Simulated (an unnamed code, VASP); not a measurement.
# Cr3PdN: VASP beside the unnamed code, part 2 of 3

One calculation is typed for both programs; each brings its own data sets. How far apart do they land? The cell is taken from a series of runs on this material, whose earlier steps may have relaxed, scaled, displaced or heated it; both programs get it as it stands.

VASP 6.6.1 and the unnamed code.

So far: The starting structure; the unnamed code: relaxation of cell and atoms, PBEsol, pair 1.

**3. VASP: relaxation of cell and atoms, PBEsol, pair 1**

Level of this step: PBEsol, no spin polarisation; plane waves and PAW (Cr_pv, Pd, N) (VASP).

The same cell, functional, mesh and smearing now go to VASP, with its own data sets.

Lines of VASP's logs that name or quote its potential files are left out.

INCAR reads:

```
SYSTEM = Cr3PdN
PREC = Accurate
ENCUT = 600
EDIFF = 1E-07
NELM = 120
ISMEAR = 0
SIGMA = 0.1
LREAL = .FALSE.
ALGO = Normal
GGA = PS
NBANDS = 31
LASPH = .TRUE.
LORBIT = 11
LWAVE = .FALSE.
LCHARG = .FALSE.
ISIF = 3
IBRION = 2
NSW = 80
EDIFFG = -0.005
GGA_COMPAT = .FALSE.
NELMIN = 4
KPAR = 2
```

POSCAR reads:

```
Cr3PdN
1.0
    3.7855700000      0.0000000000      0.0000000000
    0.0000000000      3.7855700000      0.0000000000
    0.0000000000      0.0000000000      3.7855700000
Cr Pd N
3 1 1
Direct
    0.5000000000      0.0000000000      0.5000000000
    0.0000000000      0.5000000000      0.5000000000
    0.5000000000      0.5000000000      0.0000000000
    0.0000000000      0.0000000000      0.0000000000
    0.5000000000      0.5000000000      0.5000000000
```

KPOINTS reads:

```
Automatic mesh
0
Gamma
10 10 10
0 0 0
```

PAW data sets: Cr_pv, Pd and N (PBE family, release 64).

Started as:

```sh
mpirun -np 2 vasp_std
```

Numbers of over 12 decimals in the logs are rounded to 6 here.

What it wrote:

```text
[banner, memory and clock lines left out]
running    2 mpi-ranks, on    1 nodes
 distrk:  each k-point on    1 cores,    2 groups
 distr:  one band on    1 cores,    1 groups

 POSCAR found type information on POSCAR CrPdN
 POSCAR found :  3 types and       5 ions
|                                                                             |
|               ----> ADVICE to this user running VASP <----                  |
|                                                                             |
|     You enforced a specific xc type in the INCAR file but a different       |
|     [... a line on the potential file left out ...]
|     I HOPE YOU KNOW WHAT YOU ARE DOING!                                     |
|                                                                             |

 LDA part: xc-table for (Slater+PW92), standard interpolation
 POSCAR, INCAR and KPOINTS ok, starting setup
 FFT: planning ... GRIDC
 FFT: planning ... GRID_SOFT
 FFT: planning ... GRID
 WAVECAR not read
 entering main loop
       N       E                     dE             d eps       ncg     rms          rms(c)
DAV:   1     0.649245299021E+03    0.64925E+03   -0.30214E+04  3496   0.212E+03
DAV:   2     0.238854753763E+01   -0.64686E+03   -0.63064E+03  3479   0.592E+02
DAV:   3    -0.545327953926E+02   -0.56921E+02   -0.55487E+02  4994   0.169E+02
DAV:   4    -0.562228000086E+02   -0.16900E+01   -0.16247E+01  4014   0.272E+01
DAV:   5    -0.562594412766E+02   -0.36641E-01   -0.36585E-01  4426   0.418E+00    0.350E+01
DAV:   6    -0.496018334246E+02    0.66576E+01   -0.10458E+02  4429   0.817E+01    0.175E+01
DAV:   7    -0.489244490716E+02    0.67738E+00   -0.49067E+01  4418   0.611E+01    0.142E+01
DAV:   8    -0.469275681966E+02    0.19969E+01   -0.52536E+00  4018   0.201E+01    0.527E+00
DAV:   9    -0.466595982093E+02    0.26797E+00   -0.20629E+00  4263   0.102E+01    0.190E+00
DAV:  10    -0.466440093141E+02    0.15589E-01   -0.14142E-01  4050   0.339E+00    0.701E-01
DAV:  11    -0.466434793436E+02    0.52997E-03   -0.21126E-02  4510   0.806E-01    0.229E-01
DAV:  12    -0.466425754663E+02    0.90388E-03   -0.68672E-03  4809   0.511E-01    0.789E-02
DAV:  13    -0.466426104182E+02   -0.34952E-04   -0.37364E-04  3908   0.137E-01    0.547E-02
DAV:  14    -0.466425949053E+02    0.15513E-04   -0.77056E-05  4957   0.646E-02    0.133E-02
DAV:  15    -0.466425922457E+02    0.26597E-05   -0.29578E-05  4845   0.356E-02    0.485E-03
DAV:  16    -0.466425920076E+02    0.23805E-06   -0.30845E-06  4699   0.106E-02    0.123E-03
DAV:  17    -0.466425920673E+02   -0.59719E-07   -0.20678E-07  2905   0.329E-03
   1 F= -.46642592E+02 E0= -.46626260E+02  d E =-.466426E+02
 curvature:   0.00 expect dE= 0.000E+00 dE for cont linesearch  0.000E+00
 trial: gam= 0.00000 g(F)=  0.000E+00 g(S)=  0.194E-04 ort = 0.000E+00 (trialstep = 0.100E+01)
 search vector abs. value=  0.194E-04
 bond charge predicted
       N       E                     dE             d eps       ncg     rms          rms(c)
DAV:   1    -0.466429880668E+02   -0.39606E-03   -0.88799E-03  3680   0.100E+00    0.167E-01
DAV:   2    -0.466426635220E+02    0.32454E-03   -0.33051E-03  3886   0.490E-01    0.618E-02
DAV:   3    -0.466426310341E+02    0.32488E-04   -0.74798E-04  4192   0.258E-01    0.620E-02
DAV:   4    -0.466425893824E+02    0.41652E-04   -0.13525E-04  4186   0.115E-01    0.143E-02
DAV:   5    -0.466425873743E+02    0.20081E-05   -0.71058E-06  3614   0.176E-02    0.723E-03
DAV:   6    -0.466425867395E+02    0.63477E-06   -0.26317E-06  4221   0.116E-02    0.312E-03
DAV:   7    -0.466425866243E+02    0.11527E-06   -0.10556E-06  4034   0.905E-03    0.132E-03
DAV:   8    -0.466425867199E+02   -0.95674E-07   -0.92205E-08  2009   0.313E-03
   2 F= -.46642587E+02 E0= -.46626239E+02  d E =0.534740E-05
 trial-energy change:    0.000005  1 .order    0.000005   -0.000019    0.000029
 step:   0.3851(harm=  0.4007)  dis= 0.00000  next Energy=   -46.642596 (dE=-0.371E-05)
 bond charge predicted
       N       E                     dE             d eps       ncg     rms          rms(c)
DAV:   1    -0.466427468227E+02   -0.16020E-03   -0.33583E-03  3673   0.616E-01    0.103E-01
DAV:   2    -0.466426248721E+02    0.12195E-03   -0.12486E-03  3886   0.301E-01    0.380E-02
DAV:   3    -0.466426119854E+02    0.12887E-04   -0.28299E-04  4207   0.159E-01    0.382E-02
DAV:   4    -0.466425971088E+02    0.14877E-04   -0.51303E-05  4131   0.711E-02    0.884E-03
DAV:   5    -0.466425967285E+02    0.38031E-06   -0.27185E-06  3564   0.108E-02    0.442E-03
DAV:   6    -0.466425966596E+02    0.68963E-07   -0.97765E-07  3888   0.716E-03
   3 F= -.46642597E+02 E0= -.46626259E+02  d E =-.459223E-05
 curvature:  -0.20 expect dE=-0.504E-07 dE for cont linesearch -0.504E-07
 trial: gam=-0.10092 g(F)=  0.236E-63 g(S)=  0.252E-06 ort = 0.221E-05 (trialstep = 0.877E+00)
 search vector abs. value=  0.337E-08
 reached required accuracy - stopping structural energy minimisation
```

Parts of OUTCAR (step 3):

```text
ion  position               nearest neighbor table
   1  0.500  0.000  0.500-   5 1.89   5 1.89   4 2.68   2 2.68   3 2.68   4 2.68   2 2.68   3 2.68
                             3 2.68   3 2.68   2 2.68   4 2.68   4 2.68   2 2.68
   2  0.000  0.500  0.500-   5 1.89   5 1.89   4 2.68   1 2.68   3 2.68   4 2.68   1 2.68   4 2.68
                             4 2.68   1 2.68   3 2.68   3 2.68   3 2.68   1 2.68
   3  0.500  0.500  0.000-   5 1.89   5 1.89   4 2.68   1 2.68   1 2.68   2 2.68   2 2.68   1 2.68
                             4 2.68   1 2.68   2 2.68   4 2.68   2 2.68   4 2.68
   4  0.000  0.000  0.000-   1 2.68   2 2.68   3 2.68   1 2.68   2 2.68   2 2.68   3 2.68   2 2.68
                             1 2.68   3 2.68   1 2.68   3 2.68
   5  0.500  0.500  0.500-   1 1.89   2 1.89   3 1.89   3 1.89   1 1.89   2 1.89

  LATTYP: Found a simple cubic cell.
 ALAT       =     3.7855700000

 Subroutine GETGRP returns: Found 48 space group operations
 (whereof 48 operations were pure point group operations)

The static configuration has the point symmetry O_h .

 Found     56 irreducible k-points:

   k-points           NKPTS =     56   k-points in BZ     NKDIM =     56   number of bands    NBANDS=     31

   dimension x,y,z NGX =    30 NGY =   30 NGZ =   30
   dimension x,y,z NGXF=    60 NGYF=   60 NGZF=   60

   ENCUT  =  600.0 eV  44.10 Ry    6.64 a.u.   7.56  7.56  7.56*2*pi/ulx,y,z

   NELECT =      51.0000    total number of electrons

 k-points in reciprocal lattice and weights: Automatic mesh
   0.00000000  0.00000000  0.00000000       0.001
   0.10000000  0.00000000  0.00000000       0.006
   0.20000000  0.00000000  0.00000000       0.006
   0.30000000  0.00000000  0.00000000       0.006
   0.40000000  0.00000000  0.00000000       0.006
   0.50000000  0.00000000  0.00000000       0.003
   0.10000000  0.10000000  0.00000000       0.012
   0.20000000  0.10000000  0.00000000       0.024
   0.30000000  0.10000000  0.00000000       0.024
[...]
0.50000000  0.50000000  0.40000000       0.006
   0.50000000  0.50000000  0.50000000       0.001

 average (electrostatic) potential at core
       1 -65.8313       2 -65.8313       3 -65.8313       4 -70.2448       5 -59.4175

 E-fermi :  10.8782

 k-point     1 :       0.0000    0.0000    0.0000
  band No.  band energies     occupation
    ...
     20       8.9837      2.00000
     21       8.9837      2.00000
     22       8.9837      2.00000
     23      10.6605      1.99792
     24      10.6605      1.99792
     25      11.5003      0.00000
     26      11.5003      0.00000
     27      12.1420      0.00000
     28      12.1420      0.00000
     29      12.1420      0.00000
    ...

 k-point     2 :       0.1000    0.0000    0.0000
  band No.  band energies     occupation
    ...
     20       8.9220      2.00000
     21       9.0345      2.00000
     22       9.0345      2.00000
     23      10.6225      1.99970
     24      10.6890      1.99254
     25      11.4698      0.00000
     26      11.5165      0.00000
     27      11.9438      0.00000
     28      11.9438      0.00000
     29      12.1382      0.00000
    ...

 k-point     3 :       0.2000    0.0000    0.0000
  band No.  band energies     occupation
    ...
     20       8.7508      2.00000
     21       9.1325      2.00000
     22       9.1325      2.00000
     23      10.4016      2.00000
     24      10.7727      1.86435
     25      11.3709      0.00000
     26      11.3838      0.00000
     27      11.5192      0.00000
     28      11.5192      0.00000
     29      12.1287      0.00000
    ...

  Total        0.0029505      0.0029505      0.0029505      0.0000000      0.0000000     -0.0000000
  in kB        0.0871135      0.0871135      0.0871135      0.0000000      0.0000000     -0.0000000
  external PRESSURE =       0.0871135 kB  Pullay stress =       0.0000000 kB

  energy-cutoff  :      600.00
  volume of cell :       54.26
      direct lattice vectors                 reciprocal lattice vectors
     3.785934407  0.000000000 -0.000000000     0.264135585 -0.000000000  0.000000000
     0.000000000  3.785934407  0.000000000     0.000000000  0.264135585  0.000000000
    -0.000000000 -0.000000000  3.785934407     0.000000000 -0.000000000  0.264135585

 POSITION                                       TOTAL-FORCE (eV/Angst)
 -----------------------------------------------------------------------------------
      1.89297     -0.00000      1.89297        -0.000000      0.000000      0.000000
      0.00000      1.89297      1.89297         0.000000      0.000000      0.000000
      1.89297      1.89297     -0.00000        -0.000000     -0.000000      0.000000
      0.00000      0.00000      0.00000        -0.000000     -0.000000      0.000000
      1.89297      1.89297      1.89297         0.000000      0.000000      0.000000
 -----------------------------------------------------------------------------------
    total drift:                                0.000000      0.000000     -0.000000

  FREE ENERGIE OF THE ION-ELECTRON SYSTEM (eV)
  ---------------------------------------------------
  free  energy   TOTEN  =       -46.6425966596 eV

  energy  without entropy=      -46.6099205583  energy(sigma->0) =      -46.62625861

 reached required accuracy - stopping structural energy minimisation

 total charge
# of ion       s       p       d       tot
------------------------------------------
    1        0.358   6.407   4.283  11.049
    2        0.358   6.407   4.283  11.049
    3        0.358   6.407   4.283  11.049
    4        0.597   0.693   8.424   9.714
    5        1.258   2.581   0.000   3.839
--------------------------------------------------
tot          2.930  22.495  21.274  46.699

[... 3 further parts left out ...]
```

CONTCAR:

```
Cr3PdN
   1.00000000000000
     3.7859344066288174    0.0000000000000000   -0.0000000000000000
     0.0000000000000000    3.7859344066288174    0.0000000000000000
    -0.0000000000000000   -0.0000000000000000    3.7859344066288174
  Cr              Pd              N
     3     1     1
Direct
     0.5000000000000000    0.0000000000000000    0.5000000000000000
     0.0000000000000000    0.5000000000000000    0.5000000000000000
     0.5000000000000000    0.5000000000000000    0.0000000000000000
     0.0000000000000000    0.0000000000000000    0.0000000000000000
     0.5000000000000000    0.5000000000000000    0.5000000000000000
```

This run has no spin polarisation, so a moment on Cr, if there is one, isn't seen. Its electron count is odd, so without a moment it is a metal by construction. The run keeps the 48 symmetry operations of its start, so it cannot find a distortion of lower symmetry.

**4. Comparison**

Known differences besides the potentials themselves: the data sets hold 65 valence electrons in the unnamed code (on its PAW soft_1 files) and 51 in VASP; the cutoff is 420 eV in the unnamed code and 600 eV in VASP; the unnamed code makes its cores anew for this functional, VASP keeps those of its PBE data sets; the unnamed code adds a Pulay correction to the stress that steers its cell, VASP none. Total energies have different zeros and are not compared.

Both answers:

| quantity | unnamed code | VASP | difference |
| --- | --- | --- | --- |
| volume (Å³) | 54.27 | 54.26 | +0.01 % |
| edge a after relaxation, in the typed setting (Å) | 3.786 | 3.786 | +0.00 % |

**5. The unnamed code: relaxation of cell and atoms, PBEsol, pair 2**

The relaxed volume is the usual yardstick between codes: in a stiff, nearly cubic crystal its relative difference is about their pressure difference at one cell divided by the bulk modulus.

The cell is taken from a series of runs on this material, whose earlier steps may have relaxed, scaled, displaced or heated it; both programs get it as it stands.

input.yaml reads:

```yaml
crystal:
  lattice:
    - [3.7818071325, 0.0, 0.0]
    - [0.0, 3.7818071325, 0.0]
    - [0.0, 0.0, 3.7959613904]
  atoms:
    - { symbol: Cr, position: [0.5, 0.5, 0.0] }
    - { symbol: Cr, position: [0.5, 0.0, 0.4799086406] }
    - { symbol: Cr, position: [0.0, 0.5, 0.5200913594] }
    - { symbol: Pd, position: [0.0, 0.0, 0.0] }
    - { symbol: "N", position: [0.5, 0.5, 0.5] }
kpoints:
  mp_grid: { grid: [10, 10, 10] }
hamiltonian:
  xc: pbesol
  pseudopotentials: { kind: paw, paw: { folder: soft_1 }, xc_functional: pbe }
scf:
  occupations: { method: methfessel_paxton, width: 0.2 }
output:
  forces: true
  stress: true
  eigenvalues: true
relax:
  adjacent_minimum: "off"
  f_tol: 0.001
  max_steps: 60
  cell: { stress_tol: 0.01 }
```

Started as:

```sh
dft run input.yaml --threads 4 --pin off --max-ram 10240MiB --backend cpu --events-out ev --progress --plain --runs-dir out
```

What it wrote:

```text
[...]
Crystal: 5 atoms, lattice volume = 54.290 Å³
Basis set: ecut = 420 eV, 1029 PW (Γ), exchange–correlation on 54×54×54 points (8 copies of the dense FFT grid, shifted against one another)
Bands: 39, of which v1, the nominal top of the filled ones, is band 33 counted from 1 (32 counted from 0)
Symmetry: 8 space group operations
[...]
k-points: 126 of 1000 (time reversal used)
[...]
--- Relaxed structure (3 steps of the walk, 3 accepted, 1 SCFs on fresh bases) ---
[...]
cell:  # Å, volume = 54.2907 Å³
    - [3.781866, 0.0, 0]
    - [0.0, 3.781866, 0.0]
    - [0, 0.0, 3.795884]
  atoms:
    - { symbol: Cr, position: [0.5, 0.5, 0.0] }
    - { symbol: Cr, position: [0.5, 0.0, 0.480103] }
    - { symbol: Cr, position: [0, 0.5, 0.519897] }
    - { symbol: Pd, position: [0, 0.0, 0] }
    - { symbol: N, position: [0.5, 0.5, 0.5] }
[key lines of the parts left out:]
SCF converged after 6 iterations
Free energy (F): -17334.131267 eV
Fermi energy:    19.365542 eV
P = ⅓ Tr σ = -0.0021 GPa (-0.021 kbar)
```

It took 29 s on 4 threads of Arm Neoverse V1, shared host; peak memory 0.52 GiB.

**6. VASP: relaxation of cell and atoms, PBEsol, pair 2**

The same cell, functional, mesh and smearing now go to VASP, with its own data sets.

INCAR: that of step 3 with these lines changed.

```diff
@@ -5,4 +5,4 @@
 NELM = 120
-ISMEAR = 0
-SIGMA = 0.1
+ISMEAR = 1
+SIGMA = 0.2
 LREAL = .FALSE.
```

POSCAR reads:

```
Cr3PdN
1.0
    3.7818070000      0.0000000000      0.0000000000
    0.0000000000      3.7818070000      0.0000000000
    0.0000000000      0.0000000000      3.7959610000
Cr Pd N
3 1 1
Direct
    0.5000000000      0.5000000000      0.0000000000
    0.5000000000      0.0000000000      0.4799086450
    0.0000000000      0.5000000000      0.5200913550
    0.0000000000      0.0000000000      0.0000000000
    0.5000000000      0.5000000000      0.5000000000
```

KPOINTS is that of step 3.

Started as:

```sh
mpirun -np 2 vasp_std
```

What it wrote:

```text
[banner, memory and clock lines left out]
running    2 mpi-ranks, on    1 nodes
[...]
[... a notice as in an earlier step ...]

 LDA part: xc-table for (Slater+PW92), standard interpolation
 POSCAR, INCAR and KPOINTS ok, starting setup
[...]
entering main loop
       N       E                     dE             d eps       ncg     rms          rms(c)
DAV:   1     0.650663944636E+03    0.65066E+03   -0.30330E+04  7876   0.213E+03
DAV:   2     0.341368135769E+01   -0.64725E+03   -0.63090E+03  7896   0.590E+02
DAV:   3    -0.544090826062E+02   -0.57823E+02   -0.56419E+02 11178   0.170E+02
DAV:   4    -0.561594765262E+02   -0.17504E+01   -0.16975E+01  9107   0.280E+01
[...]
DAV:  16    -0.466277237699E+02   -0.67968E-07   -0.32077E-06 10421   0.179E-02    0.433E-03
DAV:  17    -0.466277234881E+02    0.28182E-06   -0.13465E-06  9804   0.980E-03    0.169E-03
DAV:  18    -0.466277234237E+02    0.64389E-07   -0.21705E-07  5884   0.355E-03
   1 F= -.46627723E+02 E0= -.46627771E+02  d E =-.466277E+02
[... from here on, the cycles between the ionic steps are left out ...]
   2 F= -.46627726E+02 E0= -.46627778E+02  d E =-.225835E-05
   3 F= -.46627728E+02 E0= -.46627778E+02  d E =-.439201E-05
   4 F= -.46627735E+02 E0= -.46627790E+02  d E =-.732852E-05
   5 F= -.46627752E+02 E0= -.46627821E+02  d E =-.241696E-04
[...]
reached required accuracy - stopping structural energy minimisation
```

OUTCAR, selected parts (step 6):

```text
  Total        0.0153376      0.0153376      0.0147025      0.0000000      0.0000000      0.0000000
  in kB        0.4527659      0.4527659      0.4340179      0.0000000      0.0000000      0.0000000
  external PRESSURE =       0.4465166 kB  Pullay stress =       0.0000000 kB

 POSITION                                       TOTAL-FORCE (eV/Angst)
 -----------------------------------------------------------------------------------
      1.89054      1.89054      0.00000         0.000000     -0.000000      0.000000
      1.89054      0.00000      1.81963         0.000000      0.000000     -0.004270
      0.00000      1.89054      1.97666         0.000000      0.000000      0.004270
      0.00000      0.00000      0.00000        -0.000000      0.000000      0.000000
      1.89054      1.89054      1.89815         0.000000      0.000000      0.000000
 -----------------------------------------------------------------------------------
    total drift:                                0.000000      0.000000     -0.000000

  FREE ENERGIE OF THE ION-ELECTRON SYSTEM (eV)
  ---------------------------------------------------
  free  energy   TOTEN  =       -46.6277519853 eV

  energy  without entropy=      -46.6279603835  energy(sigma->0) =      -46.62782145

[... 1 part as in an earlier step ...]

[... 3 further parts left out ...]
[key lines of the parts left out:]
E-fermi :  10.8823
```

The run keeps the 8 symmetry operations of its start, so it cannot find a distortion of lower symmetry.

**7. Differences**

What differs besides the data sets and the points named for the pairs above, as far as they apply: the data sets hold 65 valence electrons in the unnamed code (on its PAW soft_1 files) and 51 in VASP. Total energies have different zeros and are not compared.

The two programs side by side:

| quantity | unnamed code | VASP | difference |
| --- | --- | --- | --- |
| volume (Å³) | 54.29 | 54.27 | +0.03 % |
| edge a after relaxation, in the typed setting (Å) | 3.782 | 3.781 | +0.02 % |
| edge c after relaxation, in the typed setting (Å) | 3.796 | 3.796 | -0.01 % |

[end of part 2 of 3]

[Lines on the potential files, build, host, timing and source positions are cut from VASP's logs without a mark.]

[Logs are printed without paths, hosts, clocks, repeated set-up lines and the standing remarks that a program may print on its own settings, such as how far it seeks lower states.]

[Hosts, paths, dates, database ids (printed as entryN), source tags and the programs' standing remarks are cut or masked in the printed files.]

[VASP runs that did not converge can be left out without a line of their own.]
